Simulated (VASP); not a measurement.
# AsRu (Pnma) in VASP: relaxation of shape and atoms at fixed volume with PBEsol

Aim: the relaxation of shape and atoms at fixed volume of AsRu with PBEsol.

Everything below comes from runs of VASP 6.6.1. Logs are shortened: lines on timing, memory, paths and dates and some standing lists are left out, and cuts for length are marked.

### 1 The cell of the first run

Symmetry: Pnma, No. 62, orthorhombic system. Conventional cell: a = 5.638 Å, b = 3.258 Å, c = 6.287 Å, α = 90.00°, β = 90.00°, γ = 90.00°. Within 3.3 Å of As (site symmetry m) lie 6 Ru at 2.42 to 2.54 Å and 4 As at 2.87 to 3.26 Å. Within 3.3 Å of Ru (site symmetry m) lie 6 As at 2.42 to 2.54 Å and 6 Ru at 2.88 to 3.26 Å.

### 2 Relaxation of shape and atoms at fixed volume, PBEsol (14.43 Å³/atom)

The input, INCAR:

```
SYSTEM = AsRu
PREC = Accurate
ENCUT = 600
EDIFF = 1E-6
ISMEAR = 0
SIGMA = 0.1
LREAL = .False.
LASPH = .True.
NELM = 60
ALGO = Normal
ISIF = 4
LWAVE = .False.
LCHARG = .False.
GGA = PS
IBRION = 2
NSW = 50
EDIFFG = -0.01
```

The input, KPOINTS:

```
regular mesh
0
Gamma
  6 10 6
  0 0 0
```

The input, POSCAR:

```
AsRu
1.0
    5.6376676453      0.0000000000      0.0000000000
    0.0000000000      3.2576414768      0.0000000000
    0.0000000000      0.0000000000      6.2872168269
As Ru
4 4
Direct
    0.6957677287      0.2500000000      0.0675259111
    0.3042322713      0.7500000000      0.9324740889
    0.1957677287      0.2500000000      0.4324740889
    0.8042322713      0.7500000000      0.5675259111
    0.5016885982      0.2500000000      0.7028389585
    0.4983114018      0.7500000000      0.2971610415
    1.0016885982      0.2500000000      0.7971610415
   -0.0016885982      0.7500000000      0.2028389585
```

Potentials or basis: VASP PAW PBE potentials, release 64 (As, Ru_pv).

On the command line:

```sh
$ cat potpaw_PBE.64/As/POTCAR potpaw_PBE.64/Ru_pv/POTCAR > POTCAR
$ mpirun -np 1 vasp_std > vasp.out
```

OUTCAR:

```text
SYSTEM = AsRu
   PREC = Accurate
   ENCUT = 600
   EDIFF = 1E-6
   ISMEAR = 0
   LREAL = .False.
   LASPH = .True.
   NELM = 60
   ISIF = 4
   GGA = PS
   IBRION = 2
   NSW = 50
   EDIFFG = -0.01

 ion  position               nearest neighbor table
   1  0.696  0.250  0.068-   7 2.42   6 2.44   6 2.44   8 2.51   8 2.51   5 2.54   2 2.87   2 2.87

   2  0.304  0.750  0.932-   8 2.42   5 2.44   5 2.44   7 2.51   7 2.51   6 2.54   1 2.87   1 2.87

   3  0.196  0.250  0.432-   5 2.42   8 2.44   8 2.44   6 2.51   6 2.51   7 2.54   4 2.87   4 2.87

   4  0.804  0.750  0.568-   6 2.42   7 2.44   7 2.44   5 2.51   5 2.51   8 2.54   3 2.87   3 2.87

   5  0.502  0.250  0.703-   3 2.42   2 2.44   2 2.44   4 2.51   4 2.51   1 2.54   7 2.88   7 2.88
                             6 3.03   6 3.03
   6  0.498  0.750  0.297-   4 2.42   1 2.44   1 2.44   3 2.51   3 2.51   2 2.54   8 2.88   8 2.88
                             5 3.03   5 3.03
   7  0.002  0.250  0.797-   1 2.42   4 2.44   4 2.44   2 2.51   2 2.51   3 2.54   5 2.88   5 2.88
                             8 3.03   8 3.03
   8  0.998  0.750  0.203-   2 2.42   3 2.44   3 2.44   1 2.51   1 2.51   4 2.54   6 2.88   6 2.88
                             7 3.03   7 3.03

  LATTYP: Found a simple orthorhombic cell.
 ALAT       =     3.2576414768
 B/A-ratio  =     1.7305979450
 C/A-ratio  =     1.9299904154

  Lattice vectors:

 A1 = (   0.0000000000,  -3.2576414768,   0.0000000000)
 A2 = (   5.6376676453,   0.0000000000,   0.0000000000)
 A3 = (   0.0000000000,   0.0000000000,   6.2872168269)

Analysis of symmetry for initial positions (statically):
=====================================================================
 Subroutine PRICEL returns:
 Original cell was already a primitive cell.

 Routine SETGRP: Setting up the symmetry group for a
 simple orthorhombic supercell.

 Subroutine GETGRP returns: Found  8 space group operations
 (whereof  2 operations were pure point group operations)
 out of a pool of  8 trial point group operations.

The static configuration has the point symmetry S_2 .
 The point group associated with its full space group is D_2h.

Analysis of symmetry for dynamics (positions and initial velocities):
=====================================================================
 Subroutine PRICEL returns:
 Original cell was already a primitive cell.

 Routine SETGRP: Setting up the symmetry group for a
 simple orthorhombic supercell.

 Subroutine GETGRP returns: Found  8 space group operations
 (whereof  2 operations were pure point group operations)
 out of a pool of  8 trial point group operations.

The dynamic configuration has the point symmetry S_2 .
 The point group associated with its full space group is D_2h.

 Subroutine INISYM returns: Found  8 space group operations
 (whereof  2 operations are pure point group operations),
 and found     1 'primitive' translations

----------------------------------------------------------------------------------------

                                     Primitive cell

  volume of cell :     115.4679

  direct lattice vectors                    reciprocal lattice vectors
     5.637667645  0.000000000  0.000000000     0.177378317  0.000000000  0.000000000
     0.000000000  3.257641477  0.000000000     0.000000000  0.306970551  0.000000000
     0.000000000  0.000000000  6.287216827     0.000000000  0.000000000  0.159052889

  length of vectors
     5.637667645  3.257641477  6.287216827     0.177378317  0.306970551  0.159052889

  position of ions in fractional coordinates (direct lattice)
     0.695767729  0.250000000  0.067525911
     0.304232271  0.750000000  0.932474089
     0.195767729  0.250000000  0.432474089
     0.804232271  0.750000000  0.567525911
     0.501688598  0.250000000  0.702838959
     0.498311402  0.750000000  0.297161041
     0.001688598  0.250000000  0.797161041
     0.998311402  0.750000000  0.202838959

  ion indices of the primitive-cell ions
   primitive index   ion index
                 1           1
                 2           2
                 3           3
                 4           4
                 5           5
                 6           6
                 7           7
                 8           8

----------------------------------------------------------------------------------------

 KPOINTS: regular mesh

Automatic generation of k-mesh.
 Grid dimensions read from file:
 generate k-points for:    6   10    6

 Generating k-lattice:

  Cartesian coordinates                     Fractional coordinates (reciprocal lattice)
     0.029563053  0.000000000  0.000000000     0.166666667  0.000000000  0.000000000
     0.000000000  0.030697055  0.000000000     0.000000000  0.100000000  0.000000000
     0.000000000  0.000000000  0.026508815     0.000000000  0.000000000  0.166666667

  Length of vectors
     0.029563053  0.030697055  0.026508815

  Shift w.r.t. Gamma in fractional coordinates (k-lattice)
     0.000000000  0.000000000  0.000000000

 Subroutine IBZKPT returns following result:
 ===========================================

 Found     96 irreducible k-points:

 Following reciprocal coordinates:
            Coordinates               Weight
  0.000000  0.000000  0.000000      1.000000
  0.166667  0.000000  0.000000      2.000000
  0.333333  0.000000  0.000000      2.000000
  0.500000  0.000000  0.000000      1.000000
  0.000000  0.100000  0.000000      2.000000
  0.166667  0.100000  0.000000      4.000000
[... 16 lines left out ...]
  0.333333  0.500000  0.000000      2.000000
  0.500000  0.500000  0.000000      1.000000
 [... further k-points ...]
   k-points           NKPTS =     96   k-points in BZ     NKDIM =     96   number of bands    NBANDS=     45
   number of dos      NEDOS =    301   number of ions     NIONS =      8
   total plane-waves  NPLWV =  67200
   dimension x,y,z NGX =    48 NGY =   28 NGZ =   50
   dimension x,y,z NGXF=    96 NGYF=   56 NGZF=  100
   ions per type =               4   4
   NGX,Y,Z   is equivalent  to a cutoff of  14.15, 14.29, 13.22 a.u.
   NGXF,Y,Z  is equivalent  to a cutoff of  28.31, 28.58, 26.44 a.u.
 SYSTEM =  AsRu
   PREC   = accura    normal or accurate (medium, high low for compatibility)
   ISTART =      0    job   : 0-new  1-cont  2-samecut
   ICHARG =      2    charge: 1-file 2-atom 10-const
   ISPIN  =      1    spin polarized calculation?
   LNONCOLLINEAR =      F non collinear calculations
   LSORBIT =      F    spin-orbit coupling
   LASPH  =      T    aspherical Exc in radial PAW
   ENCUT  =  600.0 eV  44.10 Ry    6.64 a.u.  11.26  6.51 12.56*2*pi/ulx,y,z
   NELM   =     60;   NELMIN=  2; NELMDL= -5     # of ELM steps
   EDIFF  = 0.1E-05   stopping-criterion for ELM
   LREAL  =      F    real-space projection
   EDIFFG = -.1E-01   stopping-criterion for IOM
   NSW    =     50    number of steps for IOM
   IBRION =      2    ionic relax: 0-MD 1-quasi-New 2-CG
   NFREE  =      1    steps in history (QN), initial steepest desc. (CG)
   ISIF   =      4    stress and relaxation
   ISYM   =      2    0-nonsym 1-usesym 2-fastsym
   POTIM  = 0.5000    time-step for ionic-motion
   TEBEG  =    0.0;   TEEND  =   0.0 temperature during run
   PSTRESS=    0.0 pullay stress
   NELECT =      76.0000    total number of electrons
   NUPDOWN=      -1.0000    fix difference up-down
   EMIN   =  10.00;   EMAX   =-10.00  energy-range for DOS
   EFERMI =   0.00;   METHOD = LEGACY
   ISMEAR =     0;   SIGMA  =   0.10  broadening in eV -4-tet -1-fermi 0-gaus
   EFERMI_NEDOS =   21; number of points for ismear=-14 and -15
   IALGO  =     38    algorithm
   IMIX   =      4    mixing-type and parameters
     AMIX     =   0.40;   BMIX     =  1.00
     AMIX_MAG =   1.60;   BMIX_MAG =  1.00
  volume/ion in A,a.u.               =      14.43        97.40
  Fermi-wavevector in a.u.,A,eV,Ry     =   1.424051  2.691067 27.591555  2.027922
  Thomas-Fermi vector in A             =   2.544584
   LORBIT       =      0    0 simple, 1 ext, 2 COOP (PROOUT), +10 PAW based schemes
   GGA     = PS    functional components
   LHFCALC =     F    Hartree Fock is set to
   AEXX    =    0.0000 exact exchange contribution
   IVDW    =     0    specifies the selected vdW correction
   LEPSILON=     F    determine dielectric tensor
   LRPA    =     F    only Hartree local field effects (RPA)
 conjugate gradient relaxation of ions
 non-spin polarized calculation
 Gauss-broadening in eV      SIGMA  =   0.10
  energy-cutoff  :      600.00
  volume of cell :      115.47
 maximum number of plane-waves:      3880
 NGX is ok and might be reduce to    48
   NGX = 23   NGY = 13   NGZ = 25

--------------------------------------- Ionic step        1  -------------------------------------------

 number of electron      75.9999994 magnetization

 Free energy of the ion-electron system (eV)
  ---------------------------------------------------
  ext. energy  EPLUGINS =         0.00000000
  ---------------------------------------------------
  free energy    TOTEN  =       -63.23816000 eV

  energy without entropy =      -63.20790745  energy(sigma->0) =      -63.22303373

------------------------ aborting loop because EDIFF is reached ----------------------------------------

  FORCE on cell =-STRESS in cart. coord.  units (eV):
  Direction    XX          YY          ZZ          XY          YZ          ZX
  --------------------------------------------------------------------------------------
  -------------------------------------------------------------------------------------
  Total        5.9574275      4.9944330      5.8040814      0.0000000      0.0000000      0.0000000
  in kB       82.6624269     69.3003739     80.5346698      0.0000000      0.0000000      0.0000000
  external PRESSURE =      77.4991569 kB  Pullay stress =       0.0000000 kB
[... 237 lines left out ...]
  energy  without entropy=      -63.2208289611  energy(sigma->0) =      -63.23416980

--------------------------------------- Ionic step        7  -------------------------------------------

 number of electron      76.0000008 magnetization

 Free energy of the ion-electron system (eV)
  ---------------------------------------------------
  ext. energy  EPLUGINS =         0.00000000
  ---------------------------------------------------
  free energy    TOTEN  =       -63.24753637 eV

  energy without entropy =      -63.22103328  energy(sigma->0) =      -63.23428482

 E-fermi :  10.7399     XC(G=0): -12.8677

 val. band max:       10.7318975088   @ k =   0.3333   0.4000   0.0000
 cond. band min:      10.7526697102   @ k =   0.5000   0.4000   0.0000
 fundamental gap:      0.0207722014
 Fermi energy:        10.7399444872

 k-point     1 :       0.0000    0.0000    0.0000
  band No.  band energies     occupation
      1     -32.2302      2.00000
      2     -32.2072      2.00000
      3     -32.0172      2.00000
      4     -32.0150      2.00000
      5     -31.9603      2.00000
      6     -31.9198      2.00000
[... 1141 lines left out ...]
     44      12.1963      0.00000
     45      15.4603      0.00000

 [... further k-points ...]

------------------------ aborting loop because EDIFF is reached ----------------------------------------

  FORCE on cell =-STRESS in cart. coord.  units (eV):
  Direction    XX          YY          ZZ          XY          YZ          ZX
  --------------------------------------------------------------------------------------
  -------------------------------------------------------------------------------------
  Total        4.9702397      4.9688994      4.9990363      0.0000000      0.0000000      0.0000000
  in kB       68.9646795     68.9460819     69.3642471      0.0000000      0.0000000      0.0000000
  external PRESSURE =      69.0916695 kB  Pullay stress =       0.0000000 kB
[... 23 lines left out ...]
  FREE ENERGIE OF THE ION-ELECTRON SYSTEM (eV)
  ---------------------------------------------------
  free  energy   TOTEN  =       -63.2475363651 eV

  energy  without entropy=      -63.2210332841  energy(sigma->0) =      -63.23428482

 reached required accuracy - stopping structural energy minimisation
```

Run time: 49 min. Hardware: 1 thread of Intel Xeon 8259CL, shared host; peak memory 0.59 GiB.

What came out:

* Free energy: -63.2475 eV
* Energy gained by relaxing: 1.2 meV/atom
* Ionic steps: 7
* Pressure after relaxing: 6.9 GPa
* Largest force after relaxing: 0.008 eV/Å
* Band gap on the k mesh: zero (bands 38 and 39 overlap by 0.52 eV)

Forces on the atoms (eV/Å):
```
As   0.005  0.000  0.003
As  -0.005  0.000 -0.003
As   0.005  0.000 -0.003
As  -0.005  0.000  0.003
Ru  -0.008  0.000  0.000
Ru   0.008  0.000  0.000
Ru  -0.008  0.000  0.000
Ru   0.008  0.000  0.000
```

The path:
```csv
step,energy change (eV),largest force (eV/Å),pressure (GPa),volume (Å³)
1,0.0000,0.1118,7.75,115.47
2,-0.0055,0.0714,7.42,115.47
3,-0.0076,0.0877,7.07,115.47
4,-0.0087,0.0373,7.01,115.47
5,-0.0088,0.0504,6.95,115.47
6,-0.0094,0.0121,6.93,115.47
7,-0.0094,0.0080,6.91,115.47
```

Final structure:
```
CELL_PARAMETERS angstrom
5.67006 0.00000 0.00000
0.00000 3.22351 0.00000
0.00000 0.00000 6.31748
ATOMIC_POSITIONS crystal
As 0.69460 0.25000 0.06520
As 0.30540 0.75000 0.93480
As 0.19460 0.25000 0.43480
As 0.80540 0.75000 0.56520
Ru 0.50337 0.25000 0.70210
Ru 0.49663 0.75000 0.29790
Ru 0.00337 0.25000 0.79790
Ru 0.99663 0.75000 0.20210
```

Levels at points of the mesh, in eV from the Fermi level:
| k point | band 36 | band 37 | band 38 | band 39 | band 40 | band 41 |
| --- | --- | --- | --- | --- | --- | --- |
| (0.00, 0.00, 0.00) | -0.94 | -0.86 | -0.48 | -0.44 | 0.41 | 1.09 |
| (0.50, 0.00, 0.00) | -0.96 | -0.73 | -0.73 | 0.26 | 0.26 | 2.34 |
| (0.00, 0.50, 0.00) | -1.14 | -0.02 | -0.02 | 0.19 | 0.19 | 1.29 |
| (0.50, 0.50, 0.00) | -0.62 | 0.06 | 0.06 | 0.06 | 0.06 | 1.46 |
| (0.00, 0.00, 0.50) | -1.56 | -0.84 | -0.84 | 1.31 | 1.31 | 1.87 |
| (0.50, 0.00, 0.50) | -1.18 | -0.74 | -0.74 | 1.26 | 1.26 | 1.38 |
| (0.00, 0.50, 0.50) | -1.19 | -0.04 | -0.04 | 0.09 | 0.09 | 1.18 |
| (0.50, 0.50, 0.50) | -1.13 | 0.02 | 0.02 | 0.02 | 0.02 | 2.42 |

Caveat: the PAW data sets were made with another functional, which shifts forces and pressure a little.
